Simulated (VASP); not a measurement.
# AlP: quasiparticle gap under strain, part 3 of 4

Wanted: the deformation potential of the gap of AlP, from G0W0. The cell is of the zinc-blende type, one of the forms listed for this formula. The start is a cell from a database of measured crystal structures.

VASP 6.6.1, plane waves and PAW; the level of theory is named at each step.

So far, quasiparticle gap on the mesh (eV): step 4 (G0W0) 2.34. Also gap on the k-mesh (eV): step 3 (empty bands) 1.57; step 5 (ground state of a strained cell, scale 0.94) 1.44.

The database entry behind the starting cell differs from later determinations by our own check (0.1 to 0.3 % short, probably kX units), so it need not match the best structure at ambient conditions.

## (7) G0W0, scale 0.94

This step: G0W0 on PBE; plane waves and PAW (P_GW, Al_GW) (VASP 6.6.1).

G0W0 on the strained cell, with unchanged settings.

INCAR reads:

```
SYSTEM = AlP
PREC = Accurate
ENCUT = 300
ISMEAR = 0
SIGMA = 0.01
LREAL = .FALSE.
GGA = PE
NBANDS = 176
ALGO = EVGW0
NELMGW = 1
ENCUTGW = 150
NOMEGA = 48
PRECFOCK = Fast
NBANDSGW = 16
LWAVE = .FALSE.
LCHARG = .FALSE.
```

POSCAR reads:

```
AlP
1.0
    0.0000000000      2.6698619393      2.6698619393
    2.6698619393      0.0000000000      2.6698619393
    2.6698619393      2.6698619393      0.0000000000
P Al
1 1
Direct
    0.7500000000      0.7500000000      0.7500000000
    0.0000000000      0.0000000000      0.0000000000
```

KPOINTS reads:

```
Automatic mesh
0
Gamma
6 6 6
0 0 0
```

PAW data sets: P_GW and Al_GW (PBE family, release 64).

On the command line:

```console
$ mpirun -np 8 vasp_std
```

The log of the run:

```text
[banner, memory and clock lines left out]
running    8 mpi-ranks, on    1 nodes
[...]
[... a notice as in an earlier step ...]

 [... a notice as in an earlier step ...]

 LDA part: xc-table for (Slater+PW92), standard interpolation
 found WAVECAR, reading the header
 POSCAR, INCAR and KPOINTS ok, starting setup
[...]
reading WAVECAR
 the WAVECAR file was read successfully
 initial charge from wavefunction
 available memory per node:     27.20 GB, setting MAXMEM to     27856

 The Fermi energy was updated, please check that it is located mid-gap
 values below the HOMO (VB) or above the LUMO (CB) will cause erroneous energies
 E-fermi :   5.1715

 calculate exact exchange contribution
 the WAVEDER file was read successfully
energies w=
    0.000    0.000    0.614    0.000    1.226    0.000    1.833    0.000
    2.433    0.000    3.024    0.000    3.606    0.000    4.177    0.000
    4.737    0.000    5.288    0.000    5.828    0.000    6.360    0.000
[...]
total number of BLAS operations       2045.92 Gflops
NQ=  12   -0.3333    0.3333    0.0000,
|.........|.........|.........|.........|.........|.........|.........|.........
 performed      11266000 updates of chi_q(r,r)
 total number of BLAS operations       2277.10 Gflops
NQ=  13    0.5000    0.5000    0.0000,
|.........|.........|.........|.........|.........|.........|.........|.........
 performed      11822000 updates of chi_q(r,r)
 total number of BLAS operations       2377.23 Gflops
NQ=  14    0.5000    0.3333    0.1667,
|.........|.........|.........|.........|.........|.........|.........|.........
 performed      13245000 updates of chi_q(r,r)
 total number of BLAS operations       2654.40 Gflops
NQ=  15   -0.3333    0.3333    0.1667,
|.........|.........|.........|.........|.........|.........|.........|.........
 performed      14578000 updates of chi_q(r,r)
 total number of BLAS operations       2934.37 Gflops
NQ=  16   -0.3333    0.5000    0.1667,
|.........|.........|.........|.........|.........|.........|.........|.........
 performed      15658000 updates of chi_q(r,r)
 total number of BLAS operations       3161.13 Gflops
 resolving degeneracies of screened two electron integrals

 calculate QP shifts <psi_nk| G(iteration)W_0 |psi_nk>: iteration 1
 entering main loop
```

The job ended after 1.9 min (8 MPI ranks of Intel Xeon Platinum 8488C (Sapphire Rapids), shared host; peak memory 1.8 GiB; 14 min of CPU time).

OUTCAR, selected parts (step 7):

```text
 QP shifts <psi_nk| G(iteration)W_0 |psi_nk>: iteration 1
 for sc-GW calculations column KS-energies equals QP-energies in previous step
 and V_xc(KS)=  KS-energies - (<T + V_ion + V_H > + <T+V_H+V_ion>^1  + <V_x>^1)
 k-point   1 :       0.0000    0.0000    0.0000
  band No.  KS-energies  QP-energies   sigma(KS)   V_xc(KS)     V^pw_x(r,r')   Z            occupation Imag(sigma)
      1      -7.4540      -8.0798     -12.0924     -11.1624     -18.6349       0.6729       2.0000       1.3220
      2       4.4523       3.7346     -13.0558     -12.1161     -14.1520       0.7637       2.0000       0.0396
      3       4.4523       3.7346     -13.0558     -12.1161     -14.1520       0.7637       2.0000       0.0396
      4       4.4523       3.7346     -13.0558     -12.1161     -14.1520       0.7637       2.0000       0.0396
      5       8.3317       8.5943      -9.8900     -10.2306      -5.5486       0.7710       0.0000      -0.0893
      6       9.1020       9.4289      -9.4397      -9.8672      -5.0736       0.7646       0.0000      -0.0925
      7       9.1020       9.4289      -9.4397      -9.8672      -5.0736       0.7646       0.0000      -0.0925
      8       9.1020       9.4289      -9.4397      -9.8672      -5.0736       0.7646       0.0000      -0.0925
    ...

[... 2 parts as in an earlier step ...]

[... 1 further part left out ...]
[key lines of the parts left out:]
E-fermi :   5.1715
```

The gap is now 2.232 eV, -110 meV against the unstrained cell.

## (8) Ground state of a strained cell, scale 0.97

This step: PBE; plane waves and PAW (P_GW, Al_GW) (VASP 6.6.1).

The volume is scaled by 0.97, at the same cutoff, mesh and band count, and the chain is run again.

INCAR reads:

```
SYSTEM = AlP
PREC = Accurate
ENCUT = 300
EDIFF = 1E-08
NELM = 100
ISMEAR = 0
SIGMA = 0.01
LREAL = .FALSE.
ALGO = Normal
GGA = PE
NBANDS = 10
LORBIT = 11
LWAVE = .TRUE.
LCHARG = .FALSE.
KPAR = 8
```

POSCAR reads:

```
AlP
1.0
    0.0000000000      2.6979678146      2.6979678146
    2.6979678146      0.0000000000      2.6979678146
    2.6979678146      2.6979678146      0.0000000000
P Al
1 1
Direct
    0.7500000000      0.7500000000      0.7500000000
    0.0000000000      0.0000000000      0.0000000000
```

KPOINTS is that of step 7.

On the command line:

```console
$ mpirun -np 8 vasp_std
```

The log of the run:

```text
[... set-up lines as in an earlier step ...]
 entering main loop
       N       E                     dE             d eps       ncg     rms          rms(c)
DAV:   1     0.836481198818E+01    0.83648E+01   -0.30195E+03   320   0.489E+02
DAV:   2    -0.994252829313E+01   -0.18307E+02   -0.17632E+02   480   0.910E+01
DAV:   3    -0.106900911048E+02   -0.74756E+00   -0.74590E+00   412   0.170E+01
DAV:   4    -0.106999402780E+02   -0.98492E-02   -0.98475E-02   468   0.246E+00
[...]
DAV:  14    -0.103303510692E+02    0.43836E-07   -0.65967E-09   384   0.559E-04    0.849E-05
DAV:  15    -0.103303510555E+02    0.13658E-07   -0.12414E-09   226   0.191E-04    0.208E-05
DAV:  16    -0.103303510565E+02   -0.92882E-09   -0.16172E-10   194   0.102E-04
   1 F= -.10330351E+02 E0= -.10330351E+02  d E =-.292559E-28
 writing wavefunctions
```

Run time: 2.6 s. Hardware: 8 MPI ranks; peak memory 1.1 GiB; 15 s of CPU time.

OUTCAR, selected parts (step 8):

```text
  Total        1.3668942      1.3668942      1.3668942      0.0000000      0.0000000      0.0000000
  in kB       55.7577424     55.7577424     55.7577424      0.0000000      0.0000000      0.0000000
  external PRESSURE =      55.7577424 kB  Pullay stress =       0.0000000 kB

 POSITION                                       TOTAL-FORCE (eV/Angst)
 -----------------------------------------------------------------------------------
      4.04695      4.04695      4.04695        -0.000000      0.000000     -0.000000
      0.00000      0.00000      0.00000         0.000000     -0.000000      0.000000
 -----------------------------------------------------------------------------------
    total drift:                                0.000001      0.000001      0.000001

  FREE ENERGIE OF THE ION-ELECTRON SYSTEM (eV)
  ---------------------------------------------------
  free  energy   TOTEN  =       -10.3303510565 eV

  energy  without entropy=      -10.3303510565  energy(sigma->0) =      -10.33035106

[... 1 part as in an earlier step ...]

[... 2 further parts left out ...]
[key lines of the parts left out:]
E-fermi :   4.2490
```

The run ends at a pressure of 5.58 GPa.

## (9) Empty bands, scale 0.97

The empty bands are made again, for the run that follows.

INCAR reads:

```
SYSTEM = AlP
PREC = Accurate
ENCUT = 300
ISMEAR = 0
SIGMA = 0.01
LREAL = .FALSE.
GGA = PE
NBANDS = 176
ALGO = Exact
NELM = 1
LWAVE = .TRUE.
LCHARG = .FALSE.
LOPTICS = .TRUE.
NEDOS = 1000
CSHIFT = 0.1
```

POSCAR is that of step 8.

KPOINTS is that of step 8.

On the command line:

```console
$ mpirun -np 8 vasp_std
```

The log of the run:

```text
[... set-up lines as in an earlier step ...]
 entering main loop
       N       E                     dE             d eps       ncg     rms          rms(c)
DIA:   1    -0.103303510563E+02   -0.10330E+02    0.00000E+00     0   0.000E+00
   1 F= -.10330351E+02 E0= -.10330351E+02  d E =-.622724E-87
 writing wavefunctions
 optical routines
 imaginary and real dielectric function
 recalculating local potential from charge density
 direction            1
 direction            2
 direction            3
```

Wall time 3.2 s (8 MPI ranks); peak memory 0.94 GiB; 21 s of CPU time.

From OUTCAR (step 9):

```text
  Total        1.3669056      1.3669056      1.3669056      0.0000000      0.0000000     -0.0000000
  in kB       55.7582081     55.7582081     55.7582081      0.0000000      0.0000000     -0.0000000
  external PRESSURE =      55.7582081 kB  Pullay stress =       0.0000000 kB

 POSITION                                       TOTAL-FORCE (eV/Angst)
 -----------------------------------------------------------------------------------
      4.04695      4.04695      4.04695         0.000000      0.000000      0.000000
      0.00000      0.00000      0.00000        -0.000000     -0.000000     -0.000000
 -----------------------------------------------------------------------------------
    total drift:                                0.000001      0.000001      0.000001

  FREE ENERGIE OF THE ION-ELECTRON SYSTEM (eV)
  ---------------------------------------------------
  free  energy   TOTEN  =       -10.3303510563 eV

  energy  without entropy=      -10.3303510563  energy(sigma->0) =      -10.33035106

[... 2 parts as in an earlier step ...]

[... 1 further part left out ...]
[key lines of the parts left out:]
E-fermi :   4.3123
```

## (10) G0W0, scale 0.97

This step: G0W0 on PBE; plane waves and PAW (P_GW, Al_GW) (VASP 6.6.1).

INCAR reads:

```
SYSTEM = AlP
PREC = Accurate
ENCUT = 300
ISMEAR = 0
SIGMA = 0.01
LREAL = .FALSE.
GGA = PE
NBANDS = 176
ALGO = EVGW0
NELMGW = 1
ENCUTGW = 150
NOMEGA = 48
PRECFOCK = Fast
NBANDSGW = 16
LWAVE = .FALSE.
LCHARG = .FALSE.
```

POSCAR is that of step 9.

KPOINTS is that of step 9.

On the command line:

```console
$ mpirun -np 8 vasp_std
```

The log of the run:

```text
[banner, memory and clock lines left out]
running    8 mpi-ranks, on    1 nodes
[...]
[... a notice as in an earlier step ...]

 [... a notice as in an earlier step ...]

 LDA part: xc-table for (Slater+PW92), standard interpolation
 found WAVECAR, reading the header
 POSCAR, INCAR and KPOINTS ok, starting setup
[...]
reading WAVECAR
 the WAVECAR file was read successfully
 initial charge from wavefunction
 available memory per node:     27.97 GB, setting MAXMEM to     28638

 The Fermi energy was updated, please check that it is located mid-gap
 values below the HOMO (VB) or above the LUMO (CB) will cause erroneous energies
 E-fermi :   4.9270

 calculate exact exchange contribution
 the WAVEDER file was read successfully
energies w=
    0.000    0.000    0.622    0.000    1.241    0.000    1.855    0.000
    2.462    0.000    3.061    0.000    3.650    0.000    4.228    0.000
    4.795    0.000    5.352    0.000    5.899    0.000    6.438    0.000
[...]
total number of BLAS operations       2188.74 Gflops
NQ=  12   -0.3333    0.3333    0.0000,
|.........|.........|.........|.........|.........|.........|.........|.........
 performed      11266000 updates of chi_q(r,r)
 total number of BLAS operations       2443.03 Gflops
NQ=  13    0.5000    0.5000    0.0000,
|.........|.........|.........|.........|.........|.........|.........|.........
 performed      11822000 updates of chi_q(r,r)
 total number of BLAS operations       2577.77 Gflops
NQ=  14    0.5000    0.3333    0.1667,
|.........|.........|.........|.........|.........|.........|.........|.........
 performed      13245000 updates of chi_q(r,r)
 total number of BLAS operations       2880.36 Gflops
NQ=  15   -0.3333    0.3333    0.1667,
|.........|.........|.........|.........|.........|.........|.........|.........
 performed      14578000 updates of chi_q(r,r)
 total number of BLAS operations       3181.46 Gflops
NQ=  16   -0.3333    0.5000    0.1667,
|.........|.........|.........|.........|.........|.........|.........|.........
 performed      15658000 updates of chi_q(r,r)
 total number of BLAS operations       3408.22 Gflops
 resolving degeneracies of screened two electron integrals

 calculate QP shifts <psi_nk| G(iteration)W_0 |psi_nk>: iteration 1
 entering main loop
```

Elapsed: 93 s, on 8 MPI ranks; peak memory 1.9 GiB; 12 min of CPU time.

Parts of OUTCAR (step 10):

```text
 QP shifts <psi_nk| G(iteration)W_0 |psi_nk>: iteration 1
 for sc-GW calculations column KS-energies equals QP-energies in previous step
 and V_xc(KS)=  KS-energies - (<T + V_ion + V_H > + <T+V_H+V_ion>^1  + <V_x>^1)
 k-point   1 :       0.0000    0.0000    0.0000
  band No.  KS-energies  QP-energies   sigma(KS)   V_xc(KS)     V^pw_x(r,r')   Z            occupation Imag(sigma)
      1      -7.5420      -8.1602     -12.0425     -11.1212     -18.5332       0.6710       2.0000       1.2943
      2       4.1740       3.4640     -12.9761     -12.0422     -14.0646       0.7602       2.0000       0.0465
      3       4.1740       3.4640     -12.9761     -12.0422     -14.0646       0.7602       2.0000       0.0465
      4       4.1740       3.4640     -12.9761     -12.0422     -14.0646       0.7602       2.0000       0.0465
      5       7.7790       8.0416      -9.8499     -10.1906      -5.5997       0.7710       0.0000      -0.0863
      6       8.7812       9.1019      -9.3475      -9.7678      -5.0007       0.7630       0.0000      -0.0934
      7       8.7812       9.1019      -9.3475      -9.7678      -5.0007       0.7630       0.0000      -0.0934
      8       8.7812       9.1019      -9.3475      -9.7678      -5.0007       0.7630       0.0000      -0.0934
    ...

[... 2 parts as in an earlier step ...]

[... 1 further part left out ...]
[key lines of the parts left out:]
E-fermi :   4.9270
```

The gap is now 2.289 eV, -53 meV against the unstrained cell.

## (11) Ground state of a strained cell, scale 1.03

This step: PBE; plane waves and PAW (P_GW, Al_GW) (VASP 6.6.1).

The volume is scaled by 1.03, at the same cutoff, mesh and band count, and the chain is run again.

INCAR reads:

```
SYSTEM = AlP
PREC = Accurate
ENCUT = 300
EDIFF = 1E-08
NELM = 100
ISMEAR = 0
SIGMA = 0.01
LREAL = .FALSE.
ALGO = Normal
GGA = PE
NBANDS = 10
LORBIT = 11
LWAVE = .TRUE.
LCHARG = .FALSE.
KPAR = 8
```

POSCAR reads:

```
AlP
1.0
    0.0000000000      2.7524869036      2.7524869036
    2.7524869036      0.0000000000      2.7524869036
    2.7524869036      2.7524869036      0.0000000000
P Al
1 1
Direct
    0.7500000000      0.7500000000      0.7500000000
    0.0000000000      0.0000000000      0.0000000000
```

KPOINTS is that of step 10.

On the command line:

```console
$ mpirun -np 8 vasp_std
```

The log of the run:

```text
[... set-up lines as in an earlier step ...]
 entering main loop
       N       E                     dE             d eps       ncg     rms          rms(c)
DAV:   1     0.100082817139E+02    0.10008E+02   -0.30969E+03   320   0.500E+02
DAV:   2    -0.984841856549E+01   -0.19857E+02   -0.18377E+02   470   0.918E+01
DAV:   3    -0.107036350321E+02   -0.85522E+00   -0.85331E+00   420   0.191E+01
DAV:   4    -0.107180201134E+02   -0.14385E-01   -0.14381E-01   450   0.265E+00
[...]
DAV:  14    -0.103715670011E+02    0.49538E-07   -0.78467E-09   374   0.583E-04    0.103E-04
DAV:  15    -0.103715669840E+02    0.17078E-07   -0.19729E-09   216   0.229E-04    0.230E-05
DAV:  16    -0.103715669863E+02   -0.22845E-08   -0.25116E-10   220   0.121E-04
   1 F= -.10371567E+02 E0= -.10371567E+02  d E =-.138573E-14
 writing wavefunctions
```

Run time: 2.6 s. Hardware: 8 MPI ranks; peak memory 1.1 GiB; 16 s of CPU time.

Parts of OUTCAR (step 11):

```text
  Total       -0.0186016     -0.0186016     -0.0186016     -0.0000000      0.0000000      0.0000000
  in kB       -0.7145864     -0.7145864     -0.7145864     -0.0000000      0.0000000      0.0000000
  external PRESSURE =      -0.7145864 kB  Pullay stress =       0.0000000 kB

 POSITION                                       TOTAL-FORCE (eV/Angst)
 -----------------------------------------------------------------------------------
      4.12873      4.12873      4.12873        -0.000000     -0.000000     -0.000000
      0.00000      0.00000      0.00000         0.000000      0.000000      0.000000
 -----------------------------------------------------------------------------------
    total drift:                                0.000002      0.000002      0.000002

  FREE ENERGIE OF THE ION-ELECTRON SYSTEM (eV)
  ---------------------------------------------------
  free  energy   TOTEN  =       -10.3715669863 eV

  energy  without entropy=      -10.3715669863  energy(sigma->0) =      -10.37156699

[... 1 part as in an earlier step ...]

[... 2 further parts left out ...]
[key lines of the parts left out:]
E-fermi :   3.7131
```

The run ends at a pressure of -0.07 GPa.

## (12) Empty bands, scale 1.03

The empty bands are made again, for the run that follows.

INCAR reads:

```
SYSTEM = AlP
PREC = Accurate
ENCUT = 300
ISMEAR = 0
SIGMA = 0.01
LREAL = .FALSE.
GGA = PE
NBANDS = 176
ALGO = Exact
NELM = 1
LWAVE = .TRUE.
LCHARG = .FALSE.
LOPTICS = .TRUE.
NEDOS = 1000
CSHIFT = 0.1
```

POSCAR is that of step 11.

KPOINTS is that of step 11.

On the command line:

```console
$ mpirun -np 8 vasp_std
```

The log of the run:

```text
[... set-up lines as in an earlier step ...]
 entering main loop
       N       E                     dE             d eps       ncg     rms          rms(c)
DIA:   1    -0.103715669852E+02   -0.10372E+02    0.00000E+00     0   0.000E+00
   1 F= -.10371567E+02 E0= -.10371567E+02  d E =-.558514E-15
 writing wavefunctions
 optical routines
 imaginary and real dielectric function
 recalculating local potential from charge density
 direction            1
 direction            2
 direction            3
```

Run time: 3.6 s. Hardware: 8 MPI ranks; peak memory 0.98 GiB; 23 s of CPU time.

From OUTCAR (step 12):

```text
  Total       -0.0185848     -0.0185848     -0.0185848      0.0000000      0.0000000      0.0000000
  in kB       -0.7139416     -0.7139416     -0.7139416      0.0000000      0.0000000      0.0000000
  external PRESSURE =      -0.7139416 kB  Pullay stress =       0.0000000 kB

 POSITION                                       TOTAL-FORCE (eV/Angst)
 -----------------------------------------------------------------------------------
      4.12873      4.12873      4.12873         0.000000      0.000000      0.000000
      0.00000      0.00000      0.00000        -0.000000     -0.000000     -0.000000
 -----------------------------------------------------------------------------------
    total drift:                                0.000002      0.000002      0.000002

  FREE ENERGIE OF THE ION-ELECTRON SYSTEM (eV)
  ---------------------------------------------------
  free  energy   TOTEN  =       -10.3715669852 eV

  energy  without entropy=      -10.3715669852  energy(sigma->0) =      -10.37156699

[... 2 parts as in an earlier step ...]

[... 1 further part left out ...]
[key lines of the parts left out:]
E-fermi :   3.7140
```

(Continued in part 4 of 4.)

[Lines on the potential files, build, host, timing and source positions are cut from VASP's logs without a mark.]

[Logs are printed without paths, hosts, clocks, repeated set-up lines and the standing remarks that a program may print on its own settings, such as how far it seeks lower states.]

[Hosts, paths, dates, database ids (printed as entryN), source tags and the programs' standing remarks are cut or masked in the printed files.]

[Pressures printed for these runs are not shown converged in the cutoff: they can be off by several GPa and have the wrong sign.]

[In band tables of VASP the shares of atoms and orbitals are scaled to a sum of 1 inside the atoms' spheres.]
